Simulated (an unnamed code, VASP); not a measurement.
# PrBi in two plane-wave programs, part 2 of 2

One calculation is typed for both programs; each brings its own data sets and cutoff. How far apart do they land?  The cell comes out of the VASP series on this material, whose earlier steps may have relaxed, scaled or displaced it; both programs get it as it stands.

VASP 6.6.1 and the unnamed code.

So far: The structure; VASP: relaxation of cell and atoms, PBE.

In doubt: a part-filled 4f shell, where there is one, can sit in one of many states, so energies may not be the lowest and differences between runs may mislead; derivatives with an open 4f shell can jump between states, which bears on forces and vibrations.

## (3) the unnamed code: relaxation of cell and atoms, PBE

Level of this step: the unnamed code beside VASP: Kohn-Sham DFT, plane waves, PBE (unnamed code).

The unnamed code runs on its default PAW (the set named soft_2) files.

The same cell, functional, mesh and smearing now go to the unnamed code, which takes its cutoff from its data sets.

Input file input.yaml:

```yaml
crystal:
  lattice:
    - [0.0, 3.2597329537, 3.2597329537]
    - [3.2597329537, 0.0, 3.2597329537]
    - [3.2597329537, 3.2597329537, 0.0]
  atoms:
    - { symbol: Bi, position: [0.5, 0.5, 0.5] }
    - { symbol: Pr, position: [0.0, 0.0, 0.0], spin: 2.0 }
hamiltonian:
  xc: pbe
  pseudopotentials: { kind: paw }
magnetization:
  spin_polarized: true
kpoints:
  mp_grid: { grid: [12, 12, 12] }
scf:
  occupations: { method: methfessel_paxton, width: 0.15 }
relax:
  f_tol: 0.01
  max_steps: 60
  cell: { stress_tol: 0.05 }
output:
  forces: true
  stress: true
```

Launch:

```
$ dft run input.yaml --threads 4 --pin off --max-ram 9216MiB --backend cpu --events-out ev --progress --plain --runs-dir out
```

Numbers of over 12 decimals in the logs are rounded to 6 here.

What it wrote:

```text
Warning: where an SCF of this run starts from atoms to list the orders of its open shells, Pr (site 1, from 0) starts with 2.02 μB on its 4f shell, in the place of the 2.00 μB that the deck gives it: an open f shell starts with all that it can hold by Hund's first rule. To start from spheres of the given moment, type scf.initial_density.shell_occupations: []
band count auto-derived: 23 (N_el = 28.0; filled up to band 14; 19 by the electrons, moments and atoms)
Engine: dft, aarch64-unknown-linux-gnu
Pseudopotentials: kind: paw
Pseudopotential: Bi, paw, valence charge 15, recommended cutoff 420 eV (normal), Bi.paw
Pseudopotential: Pr, paw, valence charge 13, recommended cutoff 420 eV (normal), Pr.paw
Functional definition: PBE
  parameter kappa = 0.804
  parameter beta = 0.066725
  exchange = pbe_x(kappa = kappa, mu = beta*pi^2/3)
  correlation = pbe_c(beta = beta)
Crystal: 2 atoms, lattice volume = 69.275 Å³
Basis set: ecut = 420 eV, 1363 PW (Γ), exchange–correlation on 64×64×64 points (8 copies of the dense FFT grid, shifted against one another)
Bands: 23, of which v1, the nominal top of the filled ones, is band 14 counted from 1 (13 counted from 0)
Symmetry: 48 space group operations
Space group: Fm-3m (ITA 225), of the structure as read, at distance tolerance 4.1e-5 Å
Magnetic group: BNS 225.116 (UNI 1618), of the structure as read, at distance tolerance 4.1e-5 Å
k-points: 72 of 1728
Non-local potential: Bi, projectors of the file, l = 0: 2, l = 1: 2, l = 2: 2, l = 3: 2
Non-local potential: Pr, projectors of the file, l = 0: 3, l = 1: 2, l = 2: 2, l = 3: 3
PAW form: soft (Blöchl's): semilocal exchange-correlation on the pseudo side does not see the compensation charge
PAW one-centre angular grid: Bi, 590 points (default); XC on 64 Gauss nodes
PAW one-centre angular grid: Pr, 590 points (default); XC on 64 Gauss nodes
Initial density: superposition of atomic densities (chi_scale 0.1, normalization cell, long waves kept (reshape's long-wave potential 0.00 eV rms))
Starting moments: Σ|m| = 2 μB on 1 of 2 sites
Initial wavefunctions: pseudopotential atomic-orbital guess
Functional: x = pbe(κ = 0.804, μ = 0.219515), c = pbe(β = 0.066725)
SCF iter   1: F=—  HF=-19332.651363 eV  |F-HF|=—  |Δ(HF+E_count)|=         —  Δρ=3.79e-2 (↑3.79e-2 ↓3.00e-2)  dr2=2.35e0  dr2_m=4.91e-1  M=2.089 μB ∫|m|=2.219 μB  β_m=0.30  ethr=3.10e-3  ⟨swp⟩=5.0  Hψ=12883  notcnv=0
Mixer restart at iter 1: flushing history
preconditioner: auto → Kerker (q_TF=auto, 2.346 Å⁻¹)  [metal: Δε(μ)=0.003 eV  Ē_g=14.919 eV  σ=0.150 eV  W_gap=0.01  n_scr=14 (ndim 8)  ℏωp=22.7 eV  f_vac=0.000  D(μ)=18.85/eV (n_scr^D=410)]
spin=Collinear: Kerker preconditioning applied to the charge; magnetization (m = ρ↑ − ρ↓) channel mixes plain (no charge-response kernel on spin).
SCF iter   2: F=—  HF=-19332.647387 eV  |F-HF|=—  |Δ(HF+E_count)|=         —  Δρ=2.57e-2 (↑2.57e-2 ↓2.06e-2)  dr2=1.08e0  dr2_m=2.26e-1  M=2.058 μB ∫|m|=2.211 μB  β_m=0.30  ethr=3.10e-3  ⟨swp⟩=2.6  Hψ=6289  notcnv=0  defer=196
Mixer restart at iter 2: flushing history
SCF iter   3: F=—  HF=-19332.691487 eV  |F-HF|=—  |Δ(HF+E_count)|=   4.41e-2  Δρ=1.92e-2 (↑1.92e-2 ↓1.43e-2)  dr2=5.40e-1  dr2_m=1.15e-1  M=2.044 μB ∫|m|=2.212 μB  β_m=0.65  ethr=3.10e-3  ⟨swp⟩=2.0  Hψ=4652  notcnv=0  defer=201
SCF iter   4: F=—  HF=-19332.873834 eV  |F-HF|=—  |Δ(HF+E_count)|=   1.82e-1  Δρ=5.74e-3 (↑5.74e-3 ↓1.91e-3)  dr2=3.33e-2  dr2_m=4.73e-3  M=2.054 μB ∫|m|=2.240 μB  β_m=0.71  ethr=1.93e-3  ⟨swp⟩=3.0  Hψ=6594  notcnv=0  defer=201
SCF iter   5: F=—  HF=-19332.882710 eV  |F-HF|=—  |Δ(HF+E_count)|=   8.88e-3  Δρ=1.26e-3 (↑1.26e-3 ↓1.07e-3)  dr2=4.13e-3  dr2_m=2.90e-4  M=2.058 μB ∫|m|=2.241 μB  β_m=0.76  ethr=1.19e-4  ⟨swp⟩=2.0  Hψ=6980  notcnv=0  defer=203
SCF iter   6: F=—  HF=-19332.883441 eV  |F-HF|=—  |Δ(HF+E_count)|=   7.30e-4  Δρ=6.80e-4 (↑6.80e-4 ↓5.49e-4)  dr2=1.92e-3  dr2_m=1.93e-5  M=2.058 μB ∫|m|=2.239 μB  β_m=0.88  ethr=1.48e-5  ⟨swp⟩=2.0  Hψ=4422  notcnv=0  defer=200
SCF iter   7: F=—  HF=-19332.883462 eV  |F-HF|=—  |Δ(HF+E_count)|=   2.13e-5  Δρ=4.28e-4 (↑4.28e-4 ↓1.78e-4)  dr2=2.73e-4  dr2_m=2.31e-5  M=2.055 μB ∫|m|=2.236 μB  β_m=0.90  ethr=6.84e-6  ⟨swp⟩=2.0  Hψ=5394  notcnv=0  defer=202
SCF iter   8: F=—  HF=-19332.883537 eV  |F-HF|=—  |Δ(HF+E_count)|=   7.51e-5  Δρ=1.27e-4 (↑1.27e-4 ↓5.10e-5)  dr2=1.77e-5  dr2_m=1.80e-6  M=2.055 μB ∫|m|=2.235 μB  β_m=0.95  ethr=9.75e-7  ⟨swp⟩=2.0  Hψ=5414  notcnv=0  defer=201
SCF iter   9: F=—  HF=-19332.838065 eV  |F-HF|=—  |Δ(HF+E_count)|=         —  Δρ=1.78e-4 (↑1.78e-4 ↓4.46e-5)  dr2=1.73e-5  dr2_m=6.02e-6  M=2.051 μB ∫|m|=2.241 μB  β_m=0.95  ethr=6.33e-8  ⟨swp⟩=2.0  Hψ=5404  notcnv=0  defer=201
Mixer restart at iter 9: flushing history
iteration 9: the input's own smearing fills from here on; a Gaussian of 0.15 eV has filled iterations ahead of it
SCF iter  10: F=—  HF=-19332.838100 eV  |F-HF|=—  |Δ(HF+E_count)|=   3.50e-5  S|Δr|=    0.00e0  Δρ=2.88e-4 (↑2.88e-4 ↓2.08e-5)  dr2=7.14e-5  dr2_m=1.20e-5  M=2.053 μB ∫|m|=2.245 μB  β_m=0.60  ethr=6.19e-8  ⟨swp⟩=2.0  Hψ=5196  notcnv=0  defer=201  recentre
SCF iter  11: F=—  HF=-19332.838094 eV  |F-HF|=—  |Δ(HF+E_count)|=   5.78e-6  S|Δr|=    0.00e0  Δρ=2.36e-4 (↑2.36e-4 ↓3.20e-5)  dr2=4.76e-5  dr2_m=8.18e-6  M=2.050 μB ∫|m|=2.242 μB  β_m=0.56  ethr=6.19e-8  ⟨swp⟩=2.0  Hψ=5203  notcnv=0  defer=201
SCF iter  12: F=—  HF=-19332.838094 eV  |F-HF|=—  |Δ(HF+E_count)|=   6.53e-7  S|Δr|=    0.00e0  Δρ=1.66e-5 (↑1.66e-5 ↓6.27e-6)  dr2=3.17e-7  dr2_m=4.98e-8  M=2.051 μB ∫|m|=2.244 μB  β_m=0.78  ethr=6.19e-8  ⟨swp⟩=2.1  Hψ=4353  notcnv=0  defer=201
SCF iter  13: F=-19332.838094 eV  HF=-19332.838094 eV  |F-HF|=2.24e-8  |Δ(HF+E_count)|=   2.51e-7  S|Δr|=    0.00e0  Δρ=5.97e-6 (↑5.97e-6 ↓1.37e-6)  dr2=3.37e-8  dr2_m=4.27e-9  M=2.051 μB ∫|m|=2.245 μB  ethr=3.57e-10  ⟨swp⟩=4.8  Hψ=10077  notcnv=0
SCF 1 converged in 13 iterations: F = -19332.838094 eV  dr2 = 3.37e-8
  greatest PAW one-centre occupation: 0.990 electrons in one spin orbital (limit 2), on the Pr atom at site 1 (counted from 0), in its partial waves of l = 0
relax step   1: F+E_penalty+E_count = -19332.83809397 eV  Δ(F+E_penalty+E_count) = +0.000e0 eV  max|allowed force component| = 5.594e-29 eV/Å  Δτ_max = 0.0000 Å  P = +0.719 GPa  Ω = 69.275 Å³  (13 SCF iters, dr2 threshold 1.00e-7 eV, accepted)
[...]
relax step   2: F+E_penalty+E_count = -19332.84005721 eV  Δ(F+E_penalty+E_count) = -1.963e-3 eV  max|allowed force component| = 1.893e-28 eV/Å  Δτ_max = 0.0000 Å  P = -0.212 GPa  Ω = 70.787 Å³  energy of the carried Pulay correction = -3.531e-4 eV  (7 SCF iters, dr2 threshold 2.00e-7 eV, accepted)
[...]
relax step   3: F+E_penalty+E_count = -19332.84037600 eV  Δ(F+E_penalty+E_count) = -3.188e-4 eV  max|allowed force component| = 2.041e-28 eV/Å  Δτ_max = 0.0000 Å  P = -0.005 GPa  Ω = 70.438 Å³  energy of the carried Pulay correction = -2.721e-4 eV  (6 SCF iters, dr2 threshold 1.12e-7 eV, accepted)
[...]
relax step   4: F+E_penalty+E_count = -19332.84064964 eV  Δ(F+E_penalty+E_count) = -2.736e-4 eV  max|allowed force component| = 1.215e-28 eV/Å  Δτ_max = 0.0000 Å  P = -0.004 GPa  Ω = 70.438 Å³  stress off target by 3.77e-3 GPa  SCF on the basis re-selected at this cell (its energy is not comparable with the rows above)  (7 SCF iters)
basis re-selected at this cell: Δ(F+E_penalty+E_count) = -2.736e-4 eV, ΔP = +0.001 GPa vs the last step (what re-selecting the basis moved, of the pressure what is left beyond the Pulay correction that the steps carried, after the strain that the cell walked since its last selection, with what the two solves' SCF thresholds leave and, on support functions, any second-order correction that the steps lacked; it is no m [...]
SCF converged after 7 iterations
Stability not checked: this state was not tested for a lower state beside it, because cold or Methfessel-Paxton smearing, or corrected tetrahedra, fill the levels in a way that the test cannot read (fill_not_monotonic; see scf.lower_state_search)
Magnetization: 2.0563 μB (15.0281 up, 12.9719 down)
Absolute magnetization: 2.2518 μB (∫|ρ↑−ρ↓|, with the PAW one-centre terms)
Spin contamination: 0.0494 ħ² per cell (⟨S²⟩ above its minimum at these occupations)
Per-site moments (μB) at R_I (Å): [(-0.074653, 1.352121), (2.104779, 1.352121)]
Free energy (F): -19332.840650 eV
Harris-Foulkes:  -19332.840650 eV  (|F-HF|=7.28e-12)
Internal energy: -19332.813772 eV  (E = F + TS)
E sigma→0 (E₀):  -19332.833930 eV
Entropy (-TS):   -0.026878 eV (-13.439 meV/atom)
Fermi energy:    10.206254 eV
--- Per-component energies (eV) ---
  E_band       = -133.807800
  E_kinetic    = 643.424711
  E_local      = -2211.249781  (includes V_loc(G=0)·N_el)
  E_nonlocal   = 624.980336
  E_hartree    = 743.107895
  E_xc         = -372.486910
  E_vxc        = -386.787041  (∫ρ·V_xc dr)
  E_paw        = -16309.925518  (= ΣΔE_a)
  E_vpaw       = -290.391261  (= ΣTr[D̂ρ^β])
  E_aug_tail   = -0.000442  (compensation charges beyond the density's cutoff)
  E_ewald      = -2450.664063
  E_smearing   = -0.026878  (= −TS)
  E_closure    = 0.000000  (closes the sum)
  Σ components = -19332.840650   (vs F -19332.840650, Δ=0.00e0)
--- Forces (eV/Å), atoms counted from 1 ---
  atom   1  Bi    -0.00000000    -0.00000000     0.00000000
  atom   2  Pr     0.00000000     0.00000000    -0.00000000
  max |Σ_I F_I| component: 2.28e-28 eV/Å
--- Stress (GPa, compression-positive) ---
       -0.003766      -0.000000      -0.000000
       -0.000000      -0.003766      -0.000000
       -0.000000      -0.000000      -0.003766
  P = ⅓ Tr σ = -0.0038 GPa (-0.038 kbar)
--- Relaxed structure (3 steps of the walk, 3 accepted, 1 SCFs on fresh bases) ---
  F+E_penalty+E_count = -19332.84064964 eV   max|allowed force component| = 1.215e-28 eV/Å   (the final SCF, on the basis selected at the relaxed cell)
  cell:  # Å, volume = 70.4376 Å³
    - [0, 3.277869, 3.277869]
    - [3.277869, 0, 3.277869]
    - [3.277869, 3.277869, 0]
  atoms:
    - { symbol: Bi, position: [0.500000, 0.500000, 0.500000] }
    - { symbol: Pr, position: [0, 0, 0] }
```

Wall time 16 s (4 threads of Arm Neoverse V1, shared host); peak memory 0.54 GiB; 59 s of CPU time.

## (4) Side by side

Known differences besides the PAW data sets themselves: both relaxations stop at a tolerance, which leaves soft axes loose, and VASP keeps its plane-wave basis; the cutoff is 420 eV in the unnamed code and 450 eV in VASP; VASP leaves aspherical gradient terms in its spheres out (LASPH is not set), the unnamed code keeps them; the unnamed code adds a Pulay correction to the stress that steers its cell, VASP none; site moments are counted in spheres of each program's own size. Total energies have different zeros and are not compared.

The two programs side by side:

| quantity | unnamed code | VASP | difference |
| --- | --- | --- | --- |
| volume (Å³) | 70.44 | 70.09 | +0.50 % |
| edge a after relaxation, in the typed setting (Å) | 4.636 | 4.628 | +0.17 % |
| total moment (μB) | 2.06 | 2.04 | +0.02 |
| moment on Pr2 (μB) | 2.10 | 1.98 | +0.12 |
| moment on Bi1 (μB) | -0.07 | -0.07 | 0.00 |

The walks stopped with 0.00 GPa left in the unnamed code and -0.01 GPa in VASP; each walk ends within a tolerance, so the volume difference is uncertain by about these residues over the bulk modulus, most in soft cells.

## (5) What came out

```yaml
difference_in_volume_relaxation_of_cell_and_atoms_pbe: 0.50 %
```

In words: The difference in volume is 0.50 % (relaxation of cell and atoms, PBE), within the 1.2 % picked in this series as the mark of a large difference, as far as the stopping tolerances let one tell. Differences of this kind measure data sets and numerical settings, not the functional's error against experiment.

[Lines on the potential files, build, host, timing and source positions are cut from VASP's logs without a mark.]

[Logs are printed without paths, hosts, clocks, repeated set-up lines and the standing remarks that a program may print on its own settings, such as how far it seeks lower states.]

[Hosts, paths, dates, database ids (printed as entryN), source tags and the programs' standing remarks are cut or masked in the printed files.]
